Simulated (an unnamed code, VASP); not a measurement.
**Ta12H4CN12O in two plane-wave programs**

One calculation is typed for both programs; each brings its own data sets and cutoff. How far apart do they land? The structure shown is the end of the VASP relaxation below.

Calculated with the unnamed code; plane waves, with VASP 6.6.1 beside it; single point at PBE.

## Step 1: Set-up

The cell holds 30 atoms: 12 Ta, 12 N, 1 C, 1 O and 4 H. Its edges and angles: a = 6.163 Å, b = 6.163 Å, c = 26.980 Å, α = 90.0°, β = 90.0°, γ = 120.0°. It derives from TaN. MeOH (inverted) over a bridge site of the (1 1 1) slab of TaN, cut from the database cell (so at first; earlier steps may have moved the atoms). Vacuum lies along c.

Structure file:

```xyz
30
Lattice="6.1631 0.0000 0.0000 -3.0816 5.3374 0.0000 0.0000 0.0000 26.9804" Properties=species:S:1:pos:R:3
Ta    0.0000    1.7791    8.4500
Ta   -1.5408    4.4479    8.4500
Ta    3.0816    1.7791    8.4500
Ta    1.5408    4.4479    8.4500
Ta    1.5408    2.6687   10.9661
Ta    3.0816    0.0000   10.9661
Ta   -1.5408    2.6687   10.9661
Ta    0.0000    0.0000   10.9661
Ta    3.0912    3.5707   13.8361
Ta    4.6240    0.9155   13.7917
Ta    0.0032    3.5695   13.3489
Ta    1.5538    0.9165   13.7308
N     1.5408    0.8896    9.7080
N     0.0000    3.5583    9.7080
N     4.6224    0.8896    9.7080
N     3.0816    3.5583    9.7080
N     3.0942    1.7976   12.3075
N     1.6415    4.4921   12.2752
N    -0.0163    1.6816   12.2763
N    -1.6453    4.4774   12.2783
N    -1.5311    2.6783   14.6215
N     0.0074    0.0174   14.6703
N     1.5375    2.6753   14.5951
N     3.0806    0.0019   14.5697
C     1.4728    4.5278   17.6253
O     0.9863    4.2070   18.9283
H     4.5086    0.2743   17.4136
H     0.8197    4.0081   16.9118
H     2.5099    4.1810   17.4651
H     1.5467    4.6551   19.5840
```

## Step 2: VASP: relaxation, PBE

This run makes the geometry at which the two programs are then compared.

Lines of VASP's logs that name or quote its potential files are left out.

Contents of INCAR:

```
SYSTEM = Ta12H4CN12O
PREC = Normal
ENCUT = 400
EDIFF = 1E-05
NELM = 120
ISMEAR = 0
SIGMA = 0.05
LREAL = Auto
ALGO = Fast
GGA = PE
LORBIT = 11
LWAVE = .FALSE.
LCHARG = .FALSE.
IBRION = 1
NSW = 70
ISIF = 2
EDIFFG = -0.05
POTIM = 0.3
MAXMIX = 40
IDIPOL = 3
LDIPOL = .TRUE.
DIPOL = 0.5 0.5 0.47
ISYM = 0
```

Contents of POSCAR:

```
Ta12H4CN12O
1.0
    6.1631427048      0.0000000000      0.0000000000
   -3.0815713524      5.3374381495      0.0000000000
    0.0000000000      0.0000000000     26.9804311828
Ta N C O H
12 12 1 1 4
Selective dynamics
Direct
    0.1666666700      0.3333333300      0.3131899500  F F F
    0.1666666700      0.8333333300      0.3131899500  F F F
    0.6666666700      0.3333333300      0.3131899500  F F F
    0.6666666700      0.8333333300      0.3131899500  F F F
    0.5000000000      0.5000000000      0.4064461500  F F F
    0.5000000000      0.0000000000      0.4064461500  F F F
    0.0000000000      0.5000000000      0.4064461500  F F F
    0.0000000000      0.0000000000      0.4064461500  F F F
    0.8358880631      0.6687662237      0.5128174121  T T T
    0.8359887242      0.1714984965      0.5111865782  T T T
    0.3348233540      0.6686358719      0.4947409511  T T T
    0.3377977582      0.1716727056      0.5089065361  T T T
    0.3333333300      0.1666666700      0.3598180500  F F F
    0.3333333300      0.6666666700      0.3598180500  F F F
    0.8333333300      0.1666666700      0.3598180500  F F F
    0.8333333300      0.6666666700      0.3598180500  F F F
    0.6703386535      0.3366966763      0.4562034389  T T T
    0.6871033607      0.8415667288      0.4549535828  T T T
    0.1548600395      0.3151818068      0.4550287984  T T T
    0.1523827878      0.8387345516      0.4551156805  T T T
    0.0024805497      0.5017147916      0.5419364855  T T T
    0.0029539729      0.0033746820      0.5437729497  T T T
    0.5002329536      0.5012720482      0.5409946446  T T T
    0.5002169478      0.0004482819      0.5400251945  T T T
    0.6631466014      0.8483425518      0.6531958568  T T T
    0.5543055500      0.7883091014      0.7014802592  T T T
    0.7572836145      0.0514387804      0.6453576066  T T T
    0.5082687978      0.7507906598      0.6267766258  T T T
    0.7989372451      0.7833515769      0.6472587094  T T T
    0.6868414447      0.8720321464      0.7258744789  T T T
```

Contents of KPOINTS:

```
Automatic mesh
0
Gamma
3 3 1
0 0 0
```

The projector-augmented-wave data sets are Ta_pv, N, C, O and H (PBE family, release 64).

The run is started by

```sh
$ export OMP_NUM_THREADS=5
$ mpirun -np 1 vasp_std
```

Numbers of over 12 decimals in the logs are rounded to 6 here.

The log of the run:

```text
[banner, memory and clock lines left out]
running    1 mpi-ranks, on    1 nodes
 distrk:  each k-point on    1 cores,    1 groups
 distr:  one band on    1 cores,    1 groups
 Offloading initialized ...    1 GPUs detected
 POSCAR found type information on POSCAR TaN C O H
 POSCAR found :  5 types and      30 ions
 LDA part: xc-table for (Slater+PW92), standard interpolation
 POSCAR, INCAR and KPOINTS ok, starting setup
 FFT: planning ... GRIDC
 FFT: planning ... GRID_SOFT
 FFT: planning ... GRID
 WAVECAR not read
 entering main loop
       N       E                     dE             d eps       ncg     rms          rms(c)
DAV:   1     0.171262974860E+04    0.17126E+04   -0.98593E+04  1454   0.121E+03
DAV:   2    -0.154354000817E+03   -0.18670E+04   -0.18224E+04  1507   0.359E+02
DAV:   3    -0.319927602480E+03   -0.16557E+03   -0.16250E+03  1420   0.102E+02
DAV:   4    -0.328346073334E+03   -0.84185E+01   -0.83102E+01  1572   0.217E+01
DAV:   5    -0.328633486427E+03   -0.28741E+00   -0.28602E+00  1492   0.375E+00    0.837E+01
RMM:   6    -0.293739165546E+03    0.34894E+02   -0.22088E+02  1409   0.315E+01    0.400E+01
RMM:   7    -0.461114992002E+03   -0.16738E+03   -0.33863E+02  1576   0.284E+01    0.342E+01
RMM:   8    -0.292197665328E+03    0.16892E+03   -0.71919E+01  1361   0.169E+01    0.188E+01
RMM:   9    -0.287493896994E+03    0.47038E+01   -0.24670E+01  1456   0.910E+00    0.863E+00
RMM:  10    -0.286783298922E+03    0.71060E+00   -0.13245E+01  1536   0.673E+00    0.562E+00
RMM:  11    -0.285105521043E+03    0.16778E+01   -0.25508E+00  1463   0.315E+00    0.276E+00
RMM:  12    -0.284923244616E+03    0.18228E+00   -0.11023E+00  1448   0.167E+00    0.152E+00
RMM:  13    -0.284806566942E+03    0.11668E+00   -0.37839E-01  1370   0.107E+00    0.962E-01
RMM:  14    -0.284736104756E+03    0.70462E-01   -0.12921E-01  1517   0.547E-01    0.466E-01
[...]
RMM:  23    -0.284705915496E+03   -0.33539E-03   -0.13796E-04   941   0.120E-02    0.765E-03
RMM:  24    -0.284706120565E+03   -0.20507E-03   -0.63307E-05   758   0.799E-03    0.542E-03
RMM:  25    -0.284706215531E+03   -0.94966E-04   -0.27978E-05   653   0.545E-03    0.367E-03
RMM:  26    -0.284706300104E+03   -0.84573E-04   -0.16257E-05   619   0.441E-03    0.261E-03
RMM:  27    -0.284706357390E+03   -0.57286E-04   -0.70572E-06   459   0.347E-03    0.181E-03
RMM:  28    -0.284706384874E+03   -0.27484E-04   -0.32401E-06   378   0.280E-03    0.144E-03
RMM:  29    -0.284706401328E+03   -0.16454E-04   -0.23248E-06   354   0.260E-03    0.770E-04
RMM:  30    -0.284706406501E+03   -0.51730E-05   -0.12725E-06   292   0.229E-03
   1 F= -.28470641E+03 E0= -.28468952E+03  d E =-.284706E+03
 BRION: g(F)=  0.562E-03 g(S)=  0.000E+00
 bond charge predicted
       N       E                     dE             d eps       ncg     rms          rms(c)
DAV:   1    -0.284706633645E+03   -0.23232E-03   -0.48803E-02  1319   0.669E-01    0.667E-02
RMM:   2    -0.284706688347E+03   -0.54701E-04   -0.17867E-03  1327   0.136E-01    0.344E-02
RMM:   3    -0.284706731338E+03   -0.42991E-04   -0.43460E-04  1304   0.555E-02    0.201E-02
RMM:   4    -0.284706752175E+03   -0.20837E-04   -0.10232E-04  1059   0.246E-02    0.815E-03
RMM:   5    -0.284706771496E+03   -0.19321E-04   -0.22523E-05   773   0.119E-02    0.631E-03
RMM:   6    -0.284706785555E+03   -0.14059E-04   -0.10574E-05   694   0.698E-03    0.275E-03
RMM:   7    -0.284706790141E+03   -0.45856E-05   -0.39953E-06   562   0.410E-03
   2 F= -.28470679E+03 E0= -.28468980E+03  d E =-.383640E-03
 BRION: g(F)=  0.301E-03 g(S)=  0.000E+00 retain N=  1 mean eig= 0.90
 eig:   0.900
 bond charge predicted
       N       E                     dE             d eps       ncg     rms          rms(c)
DAV:   1    -0.284706935976E+03   -0.15042E-03   -0.14098E-02  1344   0.299E-01    0.272E-02
RMM:   2    -0.284706959637E+03   -0.23661E-04   -0.33749E-04  1239   0.543E-02    0.164E-02
RMM:   3    -0.284706959843E+03   -0.20600E-06   -0.69165E-05   975   0.215E-02
   3 F= -.28470696E+03 E0= -.28468996E+03  d E =-.169702E-03
 BRION: g(F)=  0.220E-03 g(S)=  0.000E+00 retain N=  2 mean eig= 1.20
 eig:   0.771  1.627
 reached required accuracy - stopping structural energy minimisation
```

OUTCAR, selected parts (step 2):

```text
ion  position               nearest neighbor table
   1  0.167  0.333  0.313-  13 2.18  14 2.18  15 2.18   4 3.08   2 3.08   2 3.08   4 3.08   3 3.08
                             3 3.08   8 3.08   5 3.08   7 3.08
   2  0.167  0.833  0.313-  14 2.18  13 2.18  16 2.18   3 3.08   1 3.08   1 3.08   3 3.08   4 3.08
                             4 3.08   7 3.08   6 3.08   8 3.08
   3  0.667  0.333  0.313-  15 2.18  16 2.18  13 2.18   4 3.08   2 3.08   4 3.08   2 3.08   1 3.08
                             1 3.08   6 3.08   7 3.08   5 3.08
   4  0.667  0.833  0.313-  16 2.18  15 2.18  14 2.18   3 3.08   1 3.08   3 3.08   1 3.08   2 3.08
                             2 3.08   5 3.08   8 3.08   6 3.08
   5  0.500  0.500  0.406-  13 2.18  16 2.18  14 2.18  17 2.23  18 2.25  19 2.26  11 2.97   8 3.08
                             6 3.08   6 3.08   8 3.08   7 3.08   7 3.08   4 3.08   1 3.08   3 3.08
   6  0.500  0.000  0.406-  14 2.18  15 2.18  13 2.18  17 2.24  18 2.26  20 2.27  11 2.97   7 3.08
                             5 3.08   5 3.08   7 3.08   8 3.08   8 3.08   3 3.08   2 3.08   4 3.08
   7  0.000  0.500  0.406-  15 2.18  14 2.18  16 2.18  17 2.21  20 2.24  19 2.24  11 2.98   8 3.08
                             6 3.08   8 3.08   6 3.08   5 3.08   5 3.08   2 3.08   3 3.08   1 3.08
   8  0.000  0.000  0.406-  18 2.12  20 2.13  19 2.13  16 2.18  13 2.18  15 2.18   5 3.08   7 3.08
                             7 3.08   5 3.08   6 3.08   6 3.08   1 3.08   4 3.08   2 3.08  12 3.30
   9  0.836  0.669  0.513-  23 1.95  21 1.95  22 1.97  20 2.30  18 2.32  17 2.34  10 3.07  12 3.07
                            12 3.10  10 3.10  11 3.11  11 3.13   8 3.37   7 3.38   5 3.38
  10  0.836  0.171  0.511-  21 1.95  24 1.95  22 1.99  19 2.28  17 2.31  18 2.33   9 3.07  12 3.07
                            12 3.09   9 3.10  11 3.10  11 3.13   7 3.33   8 3.35   6 3.35
  11  0.335  0.669  0.495-  24 2.15  20 2.16  18 2.17  19 2.17  23 2.17  21 2.18   6 2.97   5 2.97
                             7 2.98  12 3.10  10 3.10   9 3.11  12 3.11  10 3.13   9 3.13
  12  0.338  0.172  0.509-  23 1.96  24 1.97  22 2.02  19 2.27  17 2.27  20 2.30   9 3.07  10 3.07
                            10 3.09  11 3.10   9 3.10  11 3.11   5 3.27   6 3.29   8 3.30
  13  0.333  0.167  0.360-   1 2.18   5 2.18   8 2.18   2 2.18   6 2.18   3 2.18
  14  0.333  0.667  0.360-   2 2.18   6 2.18   7 2.18   1 2.18   5 2.18   4 2.18
  15  0.833  0.167  0.360-   3 2.18   7 2.18   6 2.18   4 2.18   8 2.18   1 2.18
  16  0.833  0.667  0.360-   4 2.18   8 2.18   5 2.18   3 2.18   7 2.18   2 2.18
  17  0.670  0.337  0.456-   7 2.21   5 2.23   6 2.24  12 2.27  10 2.31   9 2.34
  18  0.687  0.842  0.455-   8 2.12  11 2.17   5 2.25   6 2.26   9 2.32  10 2.33
  19  0.155  0.315  0.455-   8 2.13  11 2.17   7 2.24   5 2.26  12 2.27  10 2.28
  20  0.152  0.839  0.455-   8 2.13  11 2.16   7 2.24   6 2.27  12 2.30   9 2.30
  21  0.002  0.502  0.542-   9 1.95  10 1.95  11 2.18
  22  0.003  0.003  0.544-   9 1.97  10 1.99  12 2.02
  23  0.500  0.501  0.541-   9 1.95  12 1.96  11 2.17
  24  0.500  0.000  0.540-  10 1.95  12 1.97  11 2.15
  25  0.663  0.848  0.653-  28 1.10  29 1.11  27 1.11  26 1.43
  26  0.554  0.788  0.701-  30 0.97  25 1.43
  27  0.757  0.051  0.645-  25 1.11
  28  0.508  0.751  0.627-  25 1.10
  29  0.799  0.783  0.647-  25 1.11
  30  0.687  0.872  0.726-  26 0.97

 Found      5 irreducible k-points:

   k-points           NKPTS =      5   k-points in BZ     NKDIM =      5   number of bands    NBANDS=    123

   dimension x,y,z NGX =    30 NGY =   30 NGZ =  140
   dimension x,y,z NGXF=    60 NGYF=   60 NGZF=  280

   ENCUT  =  400.0 eV  29.40 Ry    5.42 a.u.  10.05 10.05 44.00*2*pi/ulx,y,z

   NELECT =     206.0000    total number of electrons

 k-points in reciprocal lattice and weights: Automatic mesh
   0.00000000  0.00000000  0.00000000       0.111
   0.33333333  0.00000000  0.00000000       0.222
   0.00000000  0.33333333  0.00000000       0.222
  -0.33333333  0.33333333  0.00000000       0.222
   0.33333333  0.33333333  0.00000000       0.222

 dipolmoment           0.000000      0.000000      0.066290 electrons x Angstroem

 average (electrostatic) potential at core
       1 -44.5627       2 -44.5536       3 -44.6004       4 -44.5485       5 -45.1606
       6 -45.1312       7 -45.1814       8 -45.3644       9 -45.2921      10 -45.3143
      11 -44.6937      12 -45.3278      13 -71.8431      14 -71.8748      15 -71.8538
      16 -71.8683      17 -71.3408      18 -71.2782      19 -71.4129      20 -71.3453
      21 -69.9658      22 -70.1018      23 -69.9504      24 -69.9328      25 -54.9540
      26 -75.9591      27 -37.2916      28 -37.3660      29 -37.2895      30 -40.0064

 E-fermi :  -1.0021

 k-point     1 :       0.0000    0.0000    0.0000
  band No.  band energies     occupation
    ...
    100      -1.3153      2.00000
    101      -1.2650      2.00000
    102      -1.0239      1.46220
    103      -1.0195      1.37748
    104      -1.0174      1.33454
    105      -0.6003      0.00000
    106      -0.3692      0.00000
    107      -0.3132      0.00000
    108       0.3276      0.00000
    109       0.3659      0.00000
    ...

 k-point     2 :       0.3333    0.0000    0.0000
  band No.  band energies     occupation
    ...
     99      -1.6189      2.00000
    100      -1.4405      2.00000
    101      -1.3023      2.00000
    102      -1.2044      2.00000
    103      -1.0489      1.81438
    104      -0.9370      0.06521
    105      -0.5591      0.00000
    106      -0.3710      0.00000
    107      -0.2739      0.00000
    108      -0.1024      0.00000
    ...

 k-point     3 :       0.0000    0.3333    0.0000
  band No.  band energies     occupation
    ...
     99      -1.6195      2.00000
    100      -1.4076      2.00000
    101      -1.2943      2.00000
    102      -1.2299      2.00000
    103      -1.0068      1.10534
    104      -0.8851      0.00094
    105      -0.6649      0.00000
    106      -0.3456      0.00000
    107      -0.2975      0.00000
    108      -0.0675      0.00000
    ...

  Total        3.4912261      3.1575805     -6.7893039      0.1200432     -0.3777355     -0.2590550
  in kB        6.3023801      5.7000812    -12.2560879      0.2167026     -0.6818901     -0.4676476
  external PRESSURE =      -0.0845422 kB  Pullay stress =       0.0000000 kB

  energy-cutoff  :      400.00
  volume of cell :      887.53
      direct lattice vectors                 reciprocal lattice vectors
     6.163142705  0.000000000  0.000000000     0.162254883  0.093677901 -0.000000000
    -3.081571352  5.337438149  0.000000000     0.000000000  0.187355801  0.000000000
     0.000000000  0.000000000 26.980431183     0.000000000 -0.000000000  0.037063900

 POSITION                                       TOTAL-FORCE (eV/Angst)
 -----------------------------------------------------------------------------------
      0.00000      1.77915      8.45000         0.042187      0.085580      0.576487
     -1.54079      4.44787      8.45000         0.103730      0.031621      0.596928
      3.08157      1.77915      8.45000         0.063422      0.116105      0.453876
      1.54079      4.44787      8.45000        -0.059777      0.007116      0.592737
      1.54079      2.66872     10.96609        -0.734281      0.157518      0.363324
      3.08157      0.00000     10.96609        -0.123713     -0.743333      0.418468
     -1.54079      2.66872     10.96609         0.683057      0.272496      0.340307
      0.00000      0.00000     10.96609         0.064615      0.082707      0.220602
      3.09125      3.57071     13.83611         0.001574      0.010990     -0.005919
      4.62398      0.91553     13.79172         0.000996      0.002696     -0.008148
      0.00321      3.56949     13.34887         0.000329      0.005527     -0.000282
      1.55378      0.91646     13.73080         0.002156      0.000281     -0.003949
      1.54079      0.88957      9.70805         0.138306      0.070468     -0.859437
     -0.00000      3.55829      9.70805         0.042559      0.062487     -1.194193
      4.62236      0.88957      9.70805        -0.207399      0.076048     -0.814515
      3.08157      3.55829      9.70805        -0.030384     -0.267073     -0.775624
      3.09415      1.79756     12.30751         0.002817      0.004245     -0.011531
      1.64152      4.49210     12.27517         0.000907      0.002912      0.002543
     -0.01633      1.68160     12.27631         0.005755     -0.002013     -0.004044
     -1.64526      4.47740     12.27829         0.003134      0.007386     -0.009048
     -1.53110      2.67827     14.62148        -0.003088      0.002840     -0.002079
      0.00736      0.01735     14.67035        -0.002962      0.001382     -0.007777
      1.53754      2.67533     14.59509        -0.006164      0.004190     -0.013281
      3.08064      0.00195     14.56969        -0.002068     -0.004199     -0.002743
      1.47275      4.52783     17.62533        -0.015837     -0.015575      0.022700
      0.98626      4.20695     18.92834        -0.012705     -0.010592      0.008879
      4.50856      0.27429     17.41360        -0.002198      0.002787      0.033472
      0.81973      4.00810     16.91180         0.017609      0.016123      0.027315
      2.50989      4.18100     17.46508         0.002279     -0.001982      0.036540
      1.54672      4.65511     19.58395         0.025145      0.021264      0.018391
 -----------------------------------------------------------------------------------
    total drift:                               -0.005743     -0.017060      0.020375

  FREE ENERGIE OF THE ION-ELECTRON SYSTEM (eV)
  ---------------------------------------------------
  free  energy   TOTEN  =      -284.7069598431 eV

  energy  without entropy=     -284.6729509602  energy(sigma->0) =     -284.68995540

 reached required accuracy - stopping structural energy minimisation

 vacuum level on the upper side and lower side of the slab         4.365         3.935

 total charge
# of ion       s       p       d       tot
------------------------------------------
    1        0.307   6.182   2.268   8.757
    2        0.307   6.182   2.269   8.758
    3        0.309   6.185   2.255   8.749
    4        0.307   6.182   2.271   8.759
    5        0.272   6.221   2.472   8.966
    6        0.270   6.217   2.478   8.965
    7        0.275   6.226   2.467   8.968
    8        0.295   6.262   2.418   8.976
    9        0.354   6.295   2.371   9.021
   10        0.353   6.295   2.360   9.008
   11        0.304   6.257   2.406   8.967
   12        0.349   6.294   2.346   8.989
   13        1.252   2.473   0.000   3.725
   14        1.252   2.470   0.000   3.723
   15        1.252   2.473   0.000   3.725
   16        1.252   2.473   0.000   3.725
   17        1.247   2.454   0.000   3.701
   18        1.252   2.470   0.000   3.722
   19        1.252   2.475   0.000   3.727
   20        1.252   2.472   0.000   3.725
   21        1.293   2.435   0.000   3.727
   22        1.290   2.465   0.000   3.755
   23        1.293   2.433   0.000   3.726
   24        1.292   2.432   0.000   3.725
   25        0.833   1.730   0.000   2.563
   26        1.586   3.591   0.000   5.176
   27        0.650   0.040   0.000   0.691
   28        0.652   0.042   0.000   0.694
   29        0.650   0.040   0.000   0.691
   30        0.632   0.115   0.000   0.747
--------------------------------------------------
tot         23.886 109.883  28.381 162.150

[... 2 further parts left out ...]
```

(Continued in part 2 of 2.)

[Lines on the potential files, build, host, timing and source positions are cut from VASP's logs without a mark.]

[Logs are printed without paths, hosts, clocks, repeated set-up lines and the standing remarks that a program may print on its own settings, such as how far it seeks lower states.]

[Hosts, paths, dates, database ids (printed as entryN), source tags and the programs' standing remarks are cut or masked in the printed files.]
